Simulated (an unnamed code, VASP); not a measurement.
# HfN: VASP beside the unnamed code

Wanted: the spread between two codes on one cell, functional and k mesh. The cell is taken from a series of runs on this material, whose earlier steps may have relaxed, scaled, displaced or heated it; both programs get it as it stands.

Main program and level: unnamed code; plane waves, with VASP 6.6.1 beside it; PBEsol.

### 1. The starting structure

It takes space group I4/mmm (No. 139, tetragonal). The conventional cell has a = 3.174 Å, b = 3.174 Å, c = 4.592 Å, α = 90.00°, β = 90.00°, γ = 90.00°. N has 6 Hf at 2.24 to 2.30 Å nearest. Hf has 6 N at 2.24 to 2.30 Å nearest. Farther neighbours and most contacts between anions are not listed.

Coordinates:

```xyz
2
Lattice="0.0000 2.2447 2.2958 2.2447 0.0000 2.2958 2.2447 2.2447 0.0000" Properties=species:S:1:pos:R:3 pbc="T T T"
N     2.2447    2.2447    2.2958
Hf    0.0000    0.0000    0.0000
```

### 2. VASP: zone-centre phonons, PBEsol

Second derivatives magnify differences that forces hide, and they need a tight electronic threshold.

Lines of VASP's logs that name or quote its potential files are left out.

The input, INCAR:

```
SYSTEM = HfN
PREC = Accurate
ENCUT = 600
EDIFF = 1E-08
NELM = 120
ISMEAR = 1
SIGMA = 0.2
LREAL = .FALSE.
ALGO = Normal
GGA = PS
NBANDS = 13
LASPH = .TRUE.
LORBIT = 11
LWAVE = .FALSE.
LCHARG = .FALSE.
ISIF = 2
IBRION = 8
GGA_COMPAT = .FALSE.
KPAR = 2
```

The input, POSCAR:

```
HfN
1.0
    0.0000000000      2.2446818913      2.2958307850
    2.2446818913      0.0000000000      2.2958307850
    2.2446818913      2.2446818913      0.0000000000
N Hf
1 1
Direct
    0.5000000000      0.5000000000      0.5000000000
    0.0000000000      0.0000000000      0.0000000000
```

The input, KPOINTS:

```
Automatic mesh
0
Gamma
16 16 16
0 0 0
```

The projector-augmented-wave data sets are N and Hf_pv (PBE family, release 64).

The run is started by

```
> mpirun -np 2 vasp_std
```

Numbers of over 12 decimals in the logs are rounded to 6 here.

The log of the run:

```text
[banner, memory and clock lines left out]
running    2 mpi-ranks, on    1 nodes
 distrk:  each k-point on    1 cores,    2 groups
 distr:  one band on    1 cores,    1 groups

 POSCAR found type information on POSCAR N Hf
 POSCAR found :  2 types and       2 ions
|                                                                             |
|               ----> ADVICE to this user running VASP <----                  |
|                                                                             |
|     You enforced a specific xc type in the INCAR file but a different       |
|     [... a line on the potential file left out ...]
|     I HOPE YOU KNOW WHAT YOU ARE DOING!                                     |
|                                                                             |

 LDA part: xc-table for (Slater+PW92), standard interpolation
 POSCAR, INCAR and KPOINTS ok, starting setup
 FFT: planning ... GRIDC
 FFT: planning ... GRID_SOFT
 FFT: planning ... GRID
 WAVECAR not read
 entering main loop
       N       E                     dE             d eps       ncg     rms          rms(c)
DAV:   1     0.432786652087E+02    0.43279E+02   -0.86244E+03  9082   0.122E+03
DAV:   2    -0.232517036974E+02   -0.66530E+02   -0.61998E+02 12070   0.268E+02
DAV:   3    -0.256953366708E+02   -0.24436E+01   -0.24279E+01 11070   0.432E+01
DAV:   4    -0.257074176679E+02   -0.12081E-01   -0.12076E-01 10118   0.344E+00
DAV:   5    -0.257075073669E+02   -0.89699E-04   -0.89697E-04 11017   0.264E-01    0.500E+01
DAV:   6    -0.230859464828E+02    0.26216E+01   -0.83720E+00 10821   0.232E+01    0.414E+01
DAV:   7    -0.230057096223E+02    0.80237E-01   -0.52382E-01 10037   0.645E+00    0.258E+01
DAV:   8    -0.229829750557E+02    0.22735E-01   -0.12243E-01 10904   0.314E+00    0.598E+00
DAV:   9    -0.229756345626E+02    0.73405E-02   -0.27775E-02 10672   0.133E+00    0.206E+00
DAV:  10    -0.229752777406E+02    0.35682E-03   -0.23008E-03 11113   0.440E-01    0.391E-01
DAV:  11    -0.229752283501E+02    0.49390E-04   -0.15684E-04 10525   0.128E-01    0.469E-02
DAV:  12    -0.229752280567E+02    0.29344E-06   -0.11035E-05 11286   0.293E-02    0.880E-03
DAV:  13    -0.229752277796E+02    0.27710E-06   -0.24083E-07 10853   0.500E-03    0.818E-03
DAV:  14    -0.229752277270E+02    0.52565E-07   -0.28634E-08 10939   0.154E-03    0.588E-03
DAV:  15    -0.229752277469E+02   -0.19851E-07   -0.94938E-09  5190   0.984E-04    0.754E-04
DAV:  16    -0.229752277496E+02   -0.27276E-08   -0.18208E-09  4632   0.497E-04
   1 F= -.22975228E+02 E0= -.22975212E+02  d E =-.480857E-04
 Linear response reoptimize wavefunctions to high precision
DAV:   1    -0.229752277488E+02    0.84151E-09   -0.14839E-10  5552   0.124E-04
DAV:   2    -0.229752277488E+02   -0.31832E-11   -0.20133E-11  4602   0.510E-05
 Linear response DOF=           4
 Linear response progress:
  Degree of freedom:   1/  4
       N       E                     dE             d eps       ncg     rms          rms(c)
RMM:   1    -0.232856682662E+00   -0.23286E+00    0.15927E-01 35602   0.297E+00
RMM:   2    -0.230021555824E+00    0.28351E-02   -0.37232E-03 25421   0.461E-01    0.633E-01
RMM:   3    -0.230908398821E+00   -0.88684E-03   -0.52261E-04 23181   0.144E-01    0.353E-01
RMM:   4    -0.232330466812E+00   -0.14221E-02   -0.39437E-04 23155   0.127E-01    0.467E-02
RMM:   5    -0.232284354708E+00    0.46112E-04   -0.13623E-05 27334   0.288E-02    0.185E-02
RMM:   6    -0.232247771239E+00    0.36583E-04   -0.85634E-07 27232   0.573E-03    0.122E-02
RMM:   7    -0.232238098322E+00    0.96729E-05   -0.97094E-08 27272   0.191E-03    0.546E-03
RMM:   8    -0.232237556986E+00    0.54134E-06   -0.12454E-08 29286   0.433E-04    0.129E-03
RMM:   9    -0.232238656887E+00   -0.10999E-05   -0.20543E-10 28652   0.140E-04    0.740E-05
RMM:  10    -0.232238610503E+00    0.46384E-07    0.21086E-09 29701   0.245E-05    0.715E-05
RMM:  11    -0.232238541792E+00    0.68711E-07   -0.14275E-09 28873   0.683E-06    0.715E-06
RMM:  12    -0.232238543019E+00   -0.12273E-08   -0.65604E-09 24716   0.200E-06    0.460E-06
 first order change of Fermi-energy   0.15239E-03
 force on displaced ion       1 direction 1 : -12.482   0.000   0.000
 Linear response progress:
  Degree of freedom:   2/  4
       N       E                     dE             d eps       ncg     rms          rms(c)
RMM:   1    -0.230461494122E+00   -0.23046E+00    0.16120E-01 19831   0.292E+00
RMM:   2    -0.228610443763E+00    0.18511E-02   -0.32758E-03 14307   0.440E-01    0.503E-01
RMM:   3    -0.229468433106E+00   -0.85799E-03   -0.47852E-04 12935   0.138E-01    0.279E-01
RMM:   4    -0.230803009053E+00   -0.13346E-02   -0.37110E-04 12877   0.123E-01    0.421E-02
RMM:   5    -0.230758118014E+00    0.44891E-04   -0.13067E-05 15309   0.279E-02    0.158E-02
RMM:   6    -0.230727726803E+00    0.30391E-04   -0.66401E-07 15217   0.502E-03    0.109E-02
RMM:   7    -0.230718230893E+00    0.94959E-05   -0.74101E-08 15324   0.165E-03    0.519E-03
RMM:   8    -0.230719358005E+00   -0.11271E-05   -0.96212E-09 16111   0.536E-04    0.588E-04
RMM:   9    -0.230719964236E+00   -0.60623E-06   -0.77687E-10 16216   0.105E-04    0.182E-04
RMM:  10    -0.230719882251E+00    0.81985E-07    0.38474E-09 17039   0.219E-05    0.504E-05
RMM:  11    -0.230719842919E+00    0.39332E-07   -0.23262E-09 15946   0.509E-06    0.116E-05
RMM:  12    -0.230719847440E+00   -0.45209E-08   -0.24767E-09 13969   0.223E-06    0.613E-06
 first order change of Fermi-energy   0.23359E-03
 force on displaced ion       1 direction 3 :   0.000   0.000  -9.440
 Linear response progress:
  Degree of freedom:   3/  4
       N       E                     dE             d eps       ncg     rms          rms(c)
RMM:   1    -0.209350618841E+00   -0.20935E+00    0.35078E+00 18580   0.116E+01
RMM:   2    -0.206088065358E+00    0.32626E-02   -0.26929E-02 24693   0.124E+00    0.624E-01
RMM:   3    -0.205468340360E+00    0.61972E-03   -0.70318E-04 29984   0.143E-01    0.340E-01
RMM:   4    -0.204899560561E+00    0.56878E-03   -0.83979E-05 32513   0.641E-02    0.143E-01
RMM:   5    -0.204613098027E+00    0.28646E-03   -0.14025E-05 34115   0.273E-02    0.155E-02
RMM:   6    -0.204627009068E+00   -0.13911E-04   -0.31850E-06 32288   0.110E-02    0.112E-02
RMM:   7    -0.204626221335E+00    0.78773E-06    0.77316E-06 35081   0.236E-03    0.834E-03
RMM:   8    -0.204624827083E+00    0.13943E-05    0.20048E-06 35344   0.754E-04    0.139E-03
RMM:   9    -0.204624364368E+00    0.46271E-06   -0.21942E-07 36421   0.279E-04    0.266E-04
RMM:  10    -0.204624391062E+00   -0.26694E-07   -0.45486E-07 36846   0.995E-05    0.117E-05
RMM:  11    -0.204624397600E+00   -0.65381E-08   -0.20167E-07 36007   0.427E-05    0.491E-06
RMM:  12    -0.204624389823E+00    0.77770E-08   -0.14565E-07 33233   0.215E-05    0.148E-05
RMM:  13    -0.204624388591E+00    0.12318E-08   -0.62941E-08 27185   0.110E-05    0.225E-05
 first order change of Fermi-energy  -0.10451E-03
 force on displaced ion       2 direction 1 : -12.484   0.000   0.000
 Linear response progress:
  Degree of freedom:   4/  4
       N       E                     dE             d eps       ncg     rms          rms(c)
RMM:   1    -0.210250684447E+00   -0.21025E+00    0.33848E+00 10615   0.114E+01
RMM:   2    -0.208105141625E+00    0.21455E-02   -0.26412E-02 13909   0.122E+00    0.511E-01
RMM:   3    -0.207608692078E+00    0.49645E-03   -0.64134E-04 16699   0.134E-01    0.269E-01
RMM:   4    -0.207150497981E+00    0.45819E-03   -0.55955E-05 18165   0.521E-02    0.128E-01
RMM:   5    -0.206850986804E+00    0.29951E-03   -0.12017E-05 18629   0.264E-02    0.115E-02
RMM:   6    -0.206859390332E+00   -0.84035E-05   -0.29343E-06 18203   0.881E-03    0.798E-03
RMM:   7    -0.206858725311E+00    0.66502E-06    0.14800E-05 19535   0.198E-03    0.628E-03
RMM:   8    -0.206856674481E+00    0.20508E-05    0.11114E-05 19392   0.671E-04    0.527E-04
RMM:   9    -0.206856189093E+00    0.48539E-06    0.44167E-06 20251   0.234E-04    0.994E-05
RMM:  10    -0.206856115773E+00    0.73320E-07    0.19570E-06 20382   0.883E-05    0.561E-05
RMM:  11    -0.206856108342E+00    0.74312E-08    0.89350E-07 20228   0.395E-05    0.225E-05
RMM:  12    -0.206856081380E+00    0.26962E-07    0.36910E-07 19353   0.196E-05    0.392E-06
RMM:  13    -0.206856081133E+00    0.24668E-09    0.16987E-07 16237   0.101E-05    0.172E-05
RMM:  14    -0.206856075989E+00    0.51446E-08    0.67666E-08 12782   0.538E-06    0.752E-06
 first order change of Fermi-energy  -0.12474E-03
 force on displaced ion       2 direction 3 :   0.000   0.000  -9.438
 Linear response finished
```

Hardware: 2 MPI ranks of Intel Xeon 6975P-C (Granite Rapids), shared host.

From OUTCAR (step 2):

```text
ion  position               nearest neighbor table
   1  0.500  0.500  0.500-   2 2.24   2 2.24   2 2.24   2 2.24   2 2.30   2 2.30
   2  0.000  0.000  0.000-   1 2.24   1 2.24   1 2.24   1 2.24   1 2.30   1 2.30

  LATTYP: Found a body centered tetragonal cell.
 ALAT       =     3.1744595739
 C/A-ratio  =     1.4464388231

 Subroutine GETGRP returns: Found 16 space group operations
 (whereof 16 operations were pure point group operations)

The static configuration has the point symmetry D_4h.

 Found    349 irreducible k-points:

   k-points           NKPTS =    349   k-points in BZ     NKDIM =    349   number of bands    NBANDS=     13

   dimension x,y,z NGX =    28 NGY =   28 NGZ =   28
   dimension x,y,z NGXF=    56 NGYF=   56 NGZF=   56

   ENCUT  =  600.0 eV  44.10 Ry    6.64 a.u.   6.41  6.41  6.34*2*pi/ulx,y,z

   NELECT =      15.0000    total number of electrons

 k-points in reciprocal lattice and weights: Automatic mesh
   0.00000000  0.00000000  0.00000000       0.000
   0.06250000 -0.00000000  0.00000000       0.002
   0.12500000 -0.00000000  0.00000000       0.002
   0.18750000 -0.00000000  0.00000000       0.002
   0.25000000 -0.00000000  0.00000000       0.002
   0.31250000  0.00000000  0.00000000       0.002
   0.37500000 -0.00000000  0.00000000       0.002
   0.43750000 -0.00000000  0.00000000       0.002
   0.50000000 -0.00000000  0.00000000       0.001
[...]
-0.31250000  0.18750000  0.50000000       0.001
  -0.25000000  0.25000000  0.50000000       0.000

 average (electrostatic) potential at core
       1 -61.7073       2 -34.5101

  Total       -0.3336549     -0.3336549     -1.9007866      0.0000000      0.0000000     -0.0000000
  in kB      -23.1062033    -23.1062033   -131.6329089      0.0000000      0.0000000     -0.0000000
  external PRESSURE =     -59.2817719 kB  Pullay stress =       0.0000000 kB

  energy-cutoff  :      600.00
  volume of cell :       23.14
      direct lattice vectors                 reciprocal lattice vectors
     0.000000000  2.244681891  2.295830785    -0.222748712  0.222748712  0.217786086
     2.244681891  0.000000000  2.295830785     0.222748712 -0.222748712  0.217786086
     2.244681891  2.244681891  0.000000000     0.222748712  0.222748712 -0.217786086

 POSITION                                       TOTAL-FORCE (eV/Angst)
 -----------------------------------------------------------------------------------
      2.24468      2.24468      2.29583         0.000000      0.000000     -0.000000
      0.00000      0.00000      0.00000         0.000000     -0.000000      0.000000
 -----------------------------------------------------------------------------------
    total drift:                                0.000000      0.000000      0.000000

 Eigenvectors and eigenvalues of the dynamical matrix
 ----------------------------------------------------

   1 f  =   15.329181 THz    96.316083 2PiTHz  511.326429 cm-1    63.396369 meV
             X         Y         Z           dx          dy          dz
      2.244682  2.244682  2.295831     0.962941   -0.000000    0.000000
      0.000000  0.000000  0.000000    -0.269713    0.000000    0.000000

   2 f  =   15.329181 THz    96.316083 2PiTHz  511.326429 cm-1    63.396369 meV
             X         Y         Z           dx          dy          dz
      2.244682  2.244682  2.295831     0.000000    0.962941    0.000000
      0.000000  0.000000  0.000000     0.000000   -0.269713    0.000000

   3 f  =   13.330672 THz    83.759083 2PiTHz  444.663357 cm-1    55.131205 meV
             X         Y         Z           dx          dy          dz
      2.244682  2.244682  2.295831    -0.000000    0.000000   -0.962951
      0.000000  0.000000  0.000000    -0.000000    0.000000    0.269676

   4 f/i=    0.000270 THz     0.001697 2PiTHz    0.009008 cm-1     0.001117 meV
             X         Y         Z           dx          dy          dz
      2.244682  2.244682  2.295831    -0.000000   -0.000001    0.269676
      0.000000  0.000000  0.000000    -0.000000   -0.000003    0.962951

   5 f/i=    0.000280 THz     0.001759 2PiTHz    0.009336 cm-1     0.001158 meV
             X         Y         Z           dx          dy          dz
      2.244682  2.244682  2.295831    -0.025155   -0.268538   -0.000001
      0.000000  0.000000  0.000000    -0.089810   -0.958743   -0.000002

   6 f/i=    0.000280 THz     0.001759 2PiTHz    0.009336 cm-1     0.001158 meV
             X         Y         Z           dx          dy          dz
      2.244682  2.244682  2.295831    -0.268538    0.025155    0.000000
      0.000000  0.000000  0.000000    -0.958743    0.089810    0.000000

 ELASTIC MODULI CONTR FROM IONIC RELAXATION (kBar)
 Direction    XX          YY          ZZ          XY          YZ          ZX
 --------------------------------------------------------------------------------
 XX           0.0000      0.0000      0.0000      0.0000      0.0000      0.0000
 YY           0.0000      0.0000      0.0000      0.0000      0.0000      0.0000
 ZZ           0.0000      0.0000      0.0000      0.0000      0.0000      0.0000
 XY           0.0000      0.0000      0.0000      0.0000      0.0000      0.0000
 YZ           0.0000      0.0000      0.0000      0.0000      0.0000      0.0000
 ZX           0.0000      0.0000      0.0000      0.0000      0.0000      0.0000
 --------------------------------------------------------------------------------
```

This run has no spin polarisation. Its electron count is odd, so without a moment it is a metal by construction. Harder data sets than Hf_pv exist (the GW ones), and pressures, volumes and forces can shift noticeably with them.

(Continued in part 2 of 2.)

[Lines on the potential files, build, host, timing and source positions are cut from VASP's logs without a mark.]

[Logs are printed without paths, hosts, clocks, repeated set-up lines and the standing remarks that a program may print on its own settings, such as how far it seeks lower states.]

[Hosts, paths, dates, database ids (printed as entryN), source tags and the programs' standing remarks are cut or masked in the printed files.]

[VASP runs that did not converge can be left out without a line of their own.]
